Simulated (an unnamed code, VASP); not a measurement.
**GaAs: VASP beside the unnamed code**

One calculation is typed for both programs; each brings its own data sets and cutoff. How far apart do they land?

Calculated with the unnamed code; plane waves, with VASP 6.6.1 beside it; band structure at HSE06, spin-orbit coupling.

**1. Starting point**

It takes space group F-43m (No. 216, cubic). Conventional cell: a = 5.654 Å, b = 5.654 Å, c = 5.654 Å, α = 90.00°, β = 90.00°, γ = 90.00°. As has 4 Ga at 2.45 Å nearest. Nearest to Ga lie 4 As at 2.45 Å. Farther neighbours are not listed.

**2. VASP: band structure, HSE06, spin-orbit coupling**

Levels along a path test the potential and the projectors away from the mesh points.

Lines of VASP's logs that name or quote its potential files are left out.

INCAR reads:

```
SYSTEM = GaAs
PREC = Accurate
ENCUT = 350
EDIFF = 1E-06
NELM = 100
ISMEAR = 0
SIGMA = 0.03
LREAL = .FALSE.
ALGO = Normal
LHFCALC = .TRUE.
AEXX = 0.25
GGA = PE
HFSCREEN = 0.2
LASPH = .TRUE.
LNONCOLLINEAR = .TRUE.
MAGMOM = 0 0 0 0 0 0
NBANDS = 30
GGA_COMPAT = .FALSE.
LSORBIT = .TRUE.
PRECFOCK = Fast
LORBIT = 11
LWAVE = .FALSE.
LCHARG = .FALSE.
KPAR = 4
```

POSCAR reads:

```
GaAs
1.0
    0.0000000000      2.8268500000      2.8268500000
    2.8268500000      0.0000000000      2.8268500000
    2.8268500000      2.8268500000      0.0000000000
As Ga
1 1
Direct
    0.7500000000      0.7500000000      0.7500000000
    0.0000000000      0.0000000000      0.0000000000
```

KPOINTS reads:

```
Automatic mesh
0
Gamma
4 4 4
0 0 0
```

KPOINTS_OPT reads:

```
Line mode
10
Line-mode
Reciprocal
  0.00000000   0.00000000   0.00000000 GAMMA
  0.50000000   0.00000000   0.50000000 X

  0.50000000   0.00000000   0.50000000 X
  0.50000000   0.25000000   0.75000000 W

  0.50000000   0.25000000   0.75000000 W
  0.37500000   0.37500000   0.75000000 K

  0.37500000   0.37500000   0.75000000 K
  0.00000000   0.00000000   0.00000000 GAMMA

  0.00000000   0.00000000   0.00000000 GAMMA
  0.50000000   0.50000000   0.50000000 L

  0.50000000   0.50000000   0.50000000 L
  0.62500000   0.25000000   0.62500000 U

  0.62500000   0.25000000   0.62500000 U
  0.50000000   0.25000000   0.75000000 W

  0.50000000   0.25000000   0.75000000 W
  0.50000000   0.50000000   0.50000000 L

  0.50000000   0.50000000   0.50000000 L
  0.37500000   0.37500000   0.75000000 K

  0.62500000   0.25000000   0.62500000 U
  0.50000000   0.00000000   0.50000000 X
```

PAW data sets: As and Ga_d (PBE family, release 64).

On the command line:

```bash
$ mpirun -np 4 vasp_ncl
```

Numbers of over 12 decimals in the logs are rounded to 6 here.

Log:

```text
[banner, memory and clock lines left out]
running    4 mpi-ranks, on    1 nodes
 distrk:  each k-point on    1 cores,    4 groups
 distr:  one band on    1 cores,    1 groups

 POSCAR found type information on POSCAR AsGa
 POSCAR found :  2 types and       2 ions
 LDA part: xc-table for (Slater+PW92), standard interpolation
 found WAVECAR, reading the header
 POSCAR, INCAR and KPOINTS ok, starting setup
 FFT: planning ... GRIDC
 FFT: planning ... GRID_SOFT
 FFT: planning ... GRID
 reading WAVECAR
 the WAVECAR file was read successfully
 initial charge from wavefunction
 entering main loop
       N       E                     dE             d eps       ncg     rms          rms(c)
DAV:   1    -0.976197295299E+01   -0.97620E+01   -0.12528E+00   878   0.212E+01    0.211E+00
DAV:   2    -0.975888106131E+01    0.30919E-02   -0.12356E-01   814   0.448E+00    0.166E+00
DAV:   3    -0.975505238639E+01    0.38287E-02   -0.11131E-02   884   0.161E+00    0.103E+00
DAV:   4    -0.975413703199E+01    0.91535E-03   -0.20892E-03   806   0.528E-01    0.606E-01
DAV:   5    -0.975388040690E+01    0.25663E-03   -0.24931E-04   712   0.144E-01    0.347E-01
DAV:   6    -0.975380572375E+01    0.74683E-04   -0.45043E-05   712   0.642E-02    0.198E-01
DAV:   7    -0.975377956167E+01    0.26162E-04   -0.10098E-05   702   0.300E-02    0.111E-01
DAV:   8    -0.975377114989E+01    0.84118E-05   -0.36441E-06   626   0.149E-02    0.606E-02
DAV:   9    -0.975376837080E+01    0.27791E-05   -0.15104E-06   628   0.916E-03    0.325E-02
DAV:  10    -0.975376720268E+01    0.11681E-05   -0.50707E-07   540   0.561E-03    0.175E-02
DAV:  11    -0.975376726300E+01   -0.60324E-07   -0.22689E-07   432   0.425E-03
   1 F= -.97537673E+01 E0= -.97537673E+01  d E =-.164902E-20  mag=    -0.0000    -0.0000    -0.0000
 Start KPOINTS_OPT (optional k-point list driver)
k-point batch [1-10\100]
       N       E                     dE             ncg
DAV:   1    -0.797468102455E+02   -0.24445E+04      678
DAV:   2    -0.132802354979E+04   -0.12483E+04      608
DAV:   3    -0.149693655460E+04   -0.16891E+03      730
DAV:   4    -0.150376168965E+04   -0.68251E+01      722
DAV:   5    -0.150388665937E+04   -0.12497E+00      742
DAV:   6    -0.150389109785E+04   -0.44385E-02      902
DAV:   7    -0.150389116464E+04   -0.66788E-04      738
DAV:   8    -0.150389116632E+04   -0.16802E-05      670
DAV:   9    -0.150389116639E+04   -0.72493E-07      534
[...]
k-point batch [91-100\100]
       N       E                     dE             ncg
DAV:   1    -0.196698858879E+03   -0.54640E+04      666
DAV:   2    -0.143585329337E+04   -0.12392E+04      608
DAV:   3    -0.159224082314E+04   -0.15639E+03      784
DAV:   4    -0.159746324715E+04   -0.52224E+01      726
DAV:   5    -0.159755160611E+04   -0.88359E-01      756
DAV:   6    -0.159755475248E+04   -0.31464E-02      936
DAV:   7    -0.159755478125E+04   -0.28763E-04      784
DAV:   8    -0.159755478151E+04   -0.26501E-06      606
```

OUTCAR, selected parts (step 2):

```text
ion  position               nearest neighbor table
   1  0.750  0.750  0.750-   2 2.45   2 2.45   2 2.45   2 2.45
   2  0.000  0.000  0.000-   1 2.45   1 2.45   1 2.45   1 2.45

  LATTYP: Found a face centered cubic cell.
 ALAT       =     5.6537000000

 Subroutine GETGRP returns: Found 24 space group operations
 (whereof 24 operations were pure point group operations)

The static configuration has the point symmetry T_d .

 Found     10 irreducible k-points:

   k-points           NKPTS =     10   k-points in BZ     NKDIM =     64   number of bands    NBANDS=     30

   dimension x,y,z NGX =    24 NGY =   24 NGZ =   24
   dimension x,y,z NGXF=    48 NGYF=   48 NGZF=   48

   ENCUT  =  350.0 eV  25.72 Ry    5.07 a.u.   6.10  6.10  6.10*2*pi/ulx,y,z

   NELECT =      18.0000    total number of electrons

 k-points in reciprocal lattice and weights: Automatic mesh
   0.00000000  0.00000000  0.00000000       0.016
   0.25000000  0.00000000  0.00000000       0.062
  -0.25000000  0.00000000  0.00000000       0.062
   0.50000000  0.00000000  0.00000000       0.062
   0.25000000  0.25000000  0.00000000       0.094
   0.50000000  0.25000000  0.00000000       0.188
   0.50000000 -0.25000000  0.00000000       0.188
  -0.25000000  0.25000000  0.00000000       0.188
   0.50000000  0.50000000  0.00000000       0.047
  -0.25000000  0.50000000  0.25000000       0.094

  exchange ACFDT corr.  =         0.00000000  see jH, gK, PRB 81, 115126

 average (electrostatic) potential at core
       1 -46.4949       2 -59.4006

 E-fermi :   3.8167

 k-point     1 :       0.0000    0.0000    0.0000
  band No.  band energies     occupation
    ...
     14       3.2705      1.00000
     15       3.6263      1.00000
     16       3.6263      1.00000
     17       3.6263      1.00000
     18       3.6263      1.00000
     19       4.9975      0.00000
     20       4.9975      0.00000
     21       7.9523      0.00000
     22       7.9523      0.00000
     23       8.1378      0.00000
    ...

 k-point     2 :       0.2500    0.0000    0.0000
  band No.  band energies     occupation
    ...
     14      -0.8698      1.00000
     15       2.6761      1.00000
     16       2.6761      1.00000
     17       2.8978      1.00000
     18       2.9010      1.00000
     19       5.8174      0.00000
     20       5.8174      0.00000
     21       8.9315      0.00000
     22       8.9315      0.00000
     23       9.0490      0.00000
    ...

 k-point     3 :      -0.2500    0.0000    0.0000
  band No.  band energies     occupation
    ...
     14      -0.8698      1.00000
     15       2.6761      1.00000
     16       2.6761      1.00000
     17       2.8978      1.00000
     18       2.9010      1.00000
     19       5.8174      0.00000
     20       5.8174      0.00000
     21       8.9315      0.00000
     22       8.9315      0.00000
     23       9.0490      0.00000
    ...

  energy-cutoff  :      350.00
  volume of cell :       45.18
      direct lattice vectors                 reciprocal lattice vectors
     0.000000000  2.826850000  2.826850000    -0.176875321  0.176875321  0.176875321
     2.826850000  0.000000000  2.826850000     0.176875321 -0.176875321  0.176875321
     2.826850000  2.826850000  0.000000000     0.176875321  0.176875321 -0.176875321

 POSITION                                       TOTAL-FORCE (eV/Angst)
 -----------------------------------------------------------------------------------
      4.24027      4.24027      4.24027        -0.000000     -0.000000     -0.000000
      0.00000      0.00000      0.00000         0.000000      0.000000      0.000000
 -----------------------------------------------------------------------------------
    total drift:                                0.000006      0.000004      0.000000

  FREE ENERGIE OF THE ION-ELECTRON SYSTEM (eV)
  ---------------------------------------------------
  free  energy   TOTEN  =        -9.7537672630 eV

  energy  without entropy=       -9.7537672630  energy(sigma->0) =       -9.75376726

 Spin-Orbit-Coupling matrix elements
 Ion:    1  E_soc:     -0.0224025
 Ion:    2  E_soc:     -0.0105986

 total charge
# of ion       s       p       d       tot
------------------------------------------
    1        1.206   1.671   0.031   2.908
    2        0.826   0.810  10.011  11.647
--------------------------------------------------
tot          2.032   2.481  10.042  14.555

 magnetization (x)
# of ion       s       p       d       tot
------------------------------------------
    1        0.000  -0.000   0.000  -0.000
    2        0.000   0.000   0.000   0.000
--------------------------------------------------
tot          0.000   0.000   0.000   0.000

 magnetization (y)
# of ion       s       p       d       tot
------------------------------------------
    1        0.000  -0.000   0.000  -0.000
    2       -0.000   0.000   0.000   0.000
--------------------------------------------------
tot         -0.000   0.000   0.000  -0.000

 magnetization (z)
# of ion       s       p       d       tot
------------------------------------------
    1        0.000  -0.000  -0.000  -0.000
    2       -0.000   0.000  -0.000  -0.000
--------------------------------------------------
tot         -0.000   0.000  -0.000  -0.000

[... 3 further parts left out ...]
```

(Part 1 of 2 ends here.)

[Lines on the potential files, build, host, timing and source positions are cut from VASP's logs without a mark.]

[Logs are printed without paths, hosts, clocks, repeated set-up lines and the standing remarks that a program may print on its own settings, such as how far it seeks lower states.]

[Hosts, paths, dates, database ids (printed as entryN), source tags and the programs' standing remarks are cut or masked in the printed files.]
